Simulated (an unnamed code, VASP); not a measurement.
# La2O3 in two plane-wave programs, part 2 of 2

Wanted: the spread between two codes on one cell, functional and k mesh. Of the first pair: The structure shown is the start of the unnamed-code relaxation below; VASP solves that cell, so the two are compared at the walk's first step.

VASP 6.6.1 and the unnamed code.

So far. Step 3 (VASP: single point, LDA, start cell, pair 1): The run ends at a pressure of 3.42 GPa, with forces up to 0.14 eV/Å.

### Step 6. VASP: single point, LDA, cell relaxed in part, pair 2

Level of this step: LDA; plane waves and PAW (O, La) (VASP).

The same cell, functional (in two slightly different forms) and mesh now go to VASP, with its own data sets.

File INCAR:

```
SYSTEM = La2O3
PREC = Accurate
ENCUT = 600
EDIFF = 1E-06
NELM = 200
ISMEAR = 0
SIGMA = 0.01
LREAL = .FALSE.
ALGO = Normal
GGA = CA
NBANDS = 26
LASPH = .TRUE.
LORBIT = 11
LWAVE = .FALSE.
LCHARG = .FALSE.
ISIF = 2
GGA_COMPAT = .FALSE.
EFERMI = MIDGAP
LMAXMIX = 6
KPAR = 2
```

File POSCAR:

```
La2O3
1.0
    3.8442754821      0.0000000000      0.0000000000
   -1.9221377410      3.3292402266      0.0000000000
    0.0000000000      0.0000000000      6.0312598765
O La
3 2
Direct
    0.6666666667      0.3333333333      0.3555471936
    0.3333333333      0.6666666667      0.6444528064
    0.0000000000      0.0000000000      0.0000000000
    0.6666666667      0.3333333333      0.7554270193
    0.3333333333      0.6666666667      0.2445729807
```

File KPOINTS:

```
Automatic mesh
0
Gamma
9 9 4
0 0 0
```

Potentials, in the order of the species: O and La (LDA family, release 64).

Run with:

```console
$ mpirun -np 2 vasp_std
```

Numbers of over 12 decimals in the logs are rounded to 6 here.

The program printed:

```text
[... set-up lines as in an earlier step ...]
 entering main loop
       N       E                     dE             d eps       ncg     rms          rms(c)
DAV:   1     0.478850535695E+03    0.47885E+03   -0.17051E+04  2364   0.269E+03
DAV:   2     0.863184342390E+02   -0.39253E+03   -0.38060E+03  3076   0.390E+02
DAV:   3    -0.342357526582E+02   -0.12055E+03   -0.11799E+03  3822   0.214E+02
DAV:   4    -0.504156738137E+02   -0.16180E+02   -0.16156E+02  3828   0.828E+01
[...]
DAV:  13    -0.458925442108E+02   -0.23808E-04   -0.75039E-04  3984   0.185E-01    0.324E-02
DAV:  14    -0.458925252042E+02    0.19007E-04   -0.14943E-04  3944   0.109E-01    0.487E-03
DAV:  15    -0.458925261549E+02   -0.95072E-06   -0.87468E-06  3328   0.226E-02
   1 F= -.45892526E+02 E0= -.45892526E+02  d E =0.000000E+00
```

Parts of OUTCAR (step 6):

```text
  Total        1.1309528      1.1309528     -0.1081581      0.0000000      0.0000000     -0.0000000
  in kB       23.4740150     23.4740150     -2.2449260      0.0000000      0.0000000     -0.0000000
  external PRESSURE =      14.9010347 kB  Pullay stress =       0.0000000 kB

 POSITION                                       TOTAL-FORCE (eV/Angst)
 -----------------------------------------------------------------------------------
      1.92214      1.10975      2.14440        -0.000000      0.000000      0.000162
     -0.00000      2.21949      3.88686        -0.000000      0.000000     -0.000162
      0.00000      0.00000      0.00000        -0.000000      0.000000      0.000000
      1.92214      1.10975      4.55618        -0.000000      0.000000      0.006667
     -0.00000      2.21949      1.47508         0.000000     -0.000000     -0.006667
 -----------------------------------------------------------------------------------
    total drift:                               -0.000000      0.000000      0.000000

  FREE ENERGIE OF THE ION-ELECTRON SYSTEM (eV)
  ---------------------------------------------------
  free  energy   TOTEN  =       -45.8925261549 eV

  energy  without entropy=      -45.8925261549  energy(sigma->0) =      -45.89252615

[... 1 part as in an earlier step ...]

[... 2 further parts left out ...]
[key lines of the parts left out:]
E-fermi :   8.1672
```

The run ends at a pressure of 1.49 GPa, with forces up to 0.0067 eV/Å.

### Step 7. Differences

What differs besides the data sets and the points named for the pairs above, as far as they apply: the cutoff is 420 eV in the unnamed code and 600 eV in VASP; the unnamed code's pressure holds a Pulay correction, VASP's none. Total energies have different zeros and are not compared.

Both answers:

```csv
quantity,unnamed code,VASP,difference
pressure (GPa),1.71,1.49,+0.22
gap on the k mesh (eV),3.788,3.781,+0.007
```

The largest component of a force difference here is 7 meV/Å. A gap on the mesh is an upper bound, since the band edges may lie between its points.

### Step 8. VASP: zone-centre phonons, LDA

Second derivatives magnify differences that forces hide, and they need a tight electronic threshold. The cell compared in this pair holds 75.42 Å³, against 77.19 Å³ for the pair before.

INCAR, as its differences from that of step 6:

```diff
@@ -3,3 +3,3 @@
 ENCUT = 600
-EDIFF = 1E-06
+EDIFF = 1E-08
 NELM = 200
@@ -16,2 +16,4 @@
 ISIF = 2
+IBRION = 8
+LEPSILON = .TRUE.
 GGA_COMPAT = .FALSE.
```

File POSCAR:

```
La2O3
1.0
    3.7277822856      0.0000000000      0.0000000000
   -1.8638911428      3.2283541591      0.0000000000
    0.0000000000      0.0000000000      6.2673339292
O La
3 2
Direct
    0.6666666667      0.3333333333      0.3616195575
    0.3333333333      0.6666666667      0.6383804425
    0.0000000000      0.0000000000      0.0000000000
    0.6666666667      0.3333333333      0.7545451126
    0.3333333333      0.6666666667      0.2454548874
```

KPOINTS is that of step 6.

Run with:

```console
$ mpirun -np 2 vasp_std
```

The program printed:

```text
[... set-up lines as in an earlier step ...]
 entering main loop
       N       E                     dE             d eps       ncg     rms          rms(c)
DAV:   1     0.481384447926E+03    0.48138E+03   -0.17021E+04  2340   0.270E+03
DAV:   2     0.863690016718E+02   -0.39502E+03   -0.38293E+03  3148   0.395E+02
DAV:   3    -0.339829353462E+02   -0.12035E+03   -0.11776E+03  3770   0.217E+02
DAV:   4    -0.502689200579E+02   -0.16286E+02   -0.16256E+02  3782   0.853E+01
[...]
DAV:  17    -0.456897345097E+02   -0.19576E-07   -0.22569E-07  3728   0.352E-03    0.952E-04
DAV:  18    -0.456897344912E+02    0.18504E-07   -0.97348E-08  3168   0.251E-03    0.239E-04
DAV:  19    -0.456897344918E+02   -0.67030E-09   -0.19821E-08  2248   0.150E-03
   1 F= -.45689734E+02 E0= -.45689734E+02  d E =0.000000E+00
 Linear response reoptimize wavefunctions to high precision
DAV:   1    -0.456897344923E+02   -0.49477E-09   -0.60909E-09  2632   0.111E-03
DAV:   2    -0.456897344924E+02   -0.89585E-10   -0.12174E-09  1944   0.629E-04
[...]
RMM:  32    -0.247561124204E+00   -0.27944E-07   -0.10023E-05 19394   0.473E-03    0.173E-04
 first order change of Fermi-energy   0.21728E-05
 force on displaced ion       4 direction 1 :  -8.571   0.001   0.002
 Born effective charge ion    4 direction 1 :   4.313   0.000  -0.000
 Linear response progress:
  Degree of freedom:   6/  6
       N       E                     dE             d eps       ncg     rms          rms(c)
RMM:   1    -0.283211956192E+00   -0.28321E+00   -0.18650E+00  3071   0.447E+01
RMM:   2    -0.311471255929E+00   -0.28259E-01   -0.91438E-02  3646   0.281E+00    0.156E-01
RMM:   3    -0.317482378344E+00   -0.60111E-02   -0.39355E-02  5002   0.910E-01    0.126E-01
RMM:   4    -0.318122404392E+00   -0.64003E-03   -0.49470E-03  5417   0.359E-01    0.975E-02
[...]
RMM:  30    -0.320052314946E+00    0.13218E-07    0.18428E-06  5036   0.526E-03    0.497E-05
RMM:  31    -0.320052397720E+00   -0.82774E-07    0.12775E-06  5094   0.527E-03    0.509E-05
RMM:  32    -0.320052361831E+00    0.35889E-07    0.16679E-06  5097   0.530E-03    0.535E-05
 first order change of Fermi-energy  -0.61187E+00
 force on displaced ion       4 direction 3 :   0.000   0.000 -13.911
 Born effective charge ion    4 direction 3 :  -0.000   0.000   3.774
 Born effective charges drift removed
 Linear response finished
```

Hardware: 2 MPI ranks of Intel Xeon Platinum 8559C (Emerald Rapids), shared host.

From OUTCAR (step 8):

```text
 MACROSCOPIC STATIC DIELECTRIC TENSOR IONIC CONTRIBUTION
 ------------------------------------------------------
          15.605478     0.000000    -0.000000
           0.000000    15.605478    -0.000000
          -0.000000    -0.000000    18.033353
 ------------------------------------------------------

[... 1 part as in an earlier step ...]
```

### Step 9. The unnamed code: zone-centre phonons, LDA

The same cell, functional (in two slightly different forms) and mesh now go to the unnamed code, which takes its cutoff from its data sets.

The cell is taken from a series of runs on this material, whose earlier steps may have relaxed, scaled, displaced or heated it; both programs get it as it stands.

File input.yaml:

```yaml
crystal:
  lattice:
    - [3.7277822856, 0.0, 0.0]
    - [-1.8638911428, 3.2283541591, 0.0]
    - [0.0, 0.0, 6.2673339292]
  atoms:
    - { symbol: O, position: [0.6666666667, 0.3333333333, 0.3616195575] }
    - { symbol: O, position: [0.3333333333, 0.6666666667, 0.6383804425] }
    - { symbol: O, position: [0.0, 0.0, 0.0] }
    - { symbol: La, position: [0.6666666667, 0.3333333333, 0.7545451126] }
    - { symbol: La, position: [0.3333333333, 0.6666666667, 0.2454548874] }
kpoints:
  mp_grid: { grid: [9, 9, 4] }
hamiltonian:
  xc: lda
  pseudopotentials: { kind: paw, paw: { folder: soft_1 }, xc_functional: pbe }
scf:
  occupations: { method: fixed }
output:
  eigenvalues: true
phonons:
  method: dfpt
  dielectric: true
  rigid_motions: translations
```

Run with:

```console
$ dft run input.yaml --threads 8 --pin off --max-ram 16384MiB --backend cpu --events-out ev --progress --plain --runs-dir out
```

The program printed:

```text
[...]
Crystal: 5 atoms, lattice volume = 75.425 Å³
Basis set: ecut = 420 eV, 1497 PW (Γ), exchange–correlation on 50×50×90 points (8 copies of the dense FFT grid, shifted against one another)
Bands: 25, of which v1, the nominal top of the filled ones, is band 20 counted from 1 (19 counted from 0)
Symmetry: 12 space group operations
k-points: 95 of 324 (irreducible under 2 space group operations, time reversal used)
[...]
ω (cm⁻¹)  modes    IR ((D/Å)²/amu)
[...]
optical modes at Γ + LO–TO along q̂ = [0.0000, 1.0000, 0.0000]:
      ω (cm⁻¹)  modes    IR ((D/Å)²/amu)
[...]
optical modes at Γ + LO–TO along q̂ = [0.0000, 0.0000, 1.0000]:
      ω (cm⁻¹)  modes    IR ((D/Å)²/amu)
[...]
423.59      1             0.0000
        429.39      1             6.9716
        450.30      2             0.0000
        515.56      1            25.2212
[key lines of the parts left out:]
SCF converged after 11 iterations
Free energy (F): -13828.096860 eV
Fermi energy:    10.645948 eV
```

Wall time 65 s (8 threads of Arm Neoverse N1, shared host); peak memory 1.2 GiB.

### Step 10. Comparison

What differs besides the data sets and the points named for the pairs above, as far as they apply: VASP's log repeats an internal error in its field response. Total energies have different zeros and are not compared.

Compared:

```csv
quantity,unnamed code,VASP,difference
ε∞ xx,4.96,4.96,+0.00 %
ε∞ yy,4.96,4.96,+0.00 %
ε∞ zz,4.74,4.74,-0.11 %
Born charge of O1 (mean of the diagonal) (e),-2.79,-2.79,0.00
Born charge of La4 (mean of the diagonal) (e),4.13,4.14,-0.01
optical mode 1 to 2 (cm⁻¹),106.2,106.3,-0.10 %
optical mode 3 (cm⁻¹),191.2,191.5,-0.12 %
optical mode 4 to 5 (cm⁻¹),217.2,217.6,-0.16 %
optical mode 6 (cm⁻¹),220.4,220.7,-0.12 %
optical mode 7 to 8 (cm⁻¹),405.5,405.5,-0.01 %
optical mode 9 (cm⁻¹),423.6,422.9,+0.17 %
optical mode 10 to 11 (cm⁻¹),450.3,450.2,+0.01 %
optical mode 12 (cm⁻¹),457.5,457.6,-0.01 %
```

Modes are paired by rising frequency, not by their patterns, so a pair may set unlike modes beside each other; they are those without the splitting of longitudinal modes.

### Step 11. Results

```json
{
  "r.m.s. force difference (single point, LDA, start cell, pair 1)": "3.3 meV/Å",
  "difference in gap on the k mesh (single point, LDA, cell relaxed in part, pair 2)": "0.0067 eV",
  "r.m.s. difference of the optical zone-centre modes, each program's sorted by frequency (zone-centre phonons, LDA)": "0.27 cm⁻¹"
}
```

The r.m.s. force difference is 3.3 meV/Å (single point, LDA, start cell, pair 1), within the 12 meV/Å picked in this series as the mark of a large difference. Such differences can come from data sets, numerical settings and the points named under the comparisons, not from the functional's error against experiment.

[Lines on the potential files, build, host, timing and source positions are cut from VASP's logs without a mark.]

[Logs are printed without paths, hosts, clocks, repeated set-up lines and the standing remarks that a program may print on its own settings, such as how far it seeks lower states.]

[Hosts, paths, dates, database ids (printed as entryN), source tags and the programs' standing remarks are cut or masked in the printed files.]

[VASP runs that did not converge can be left out without a line of their own.]
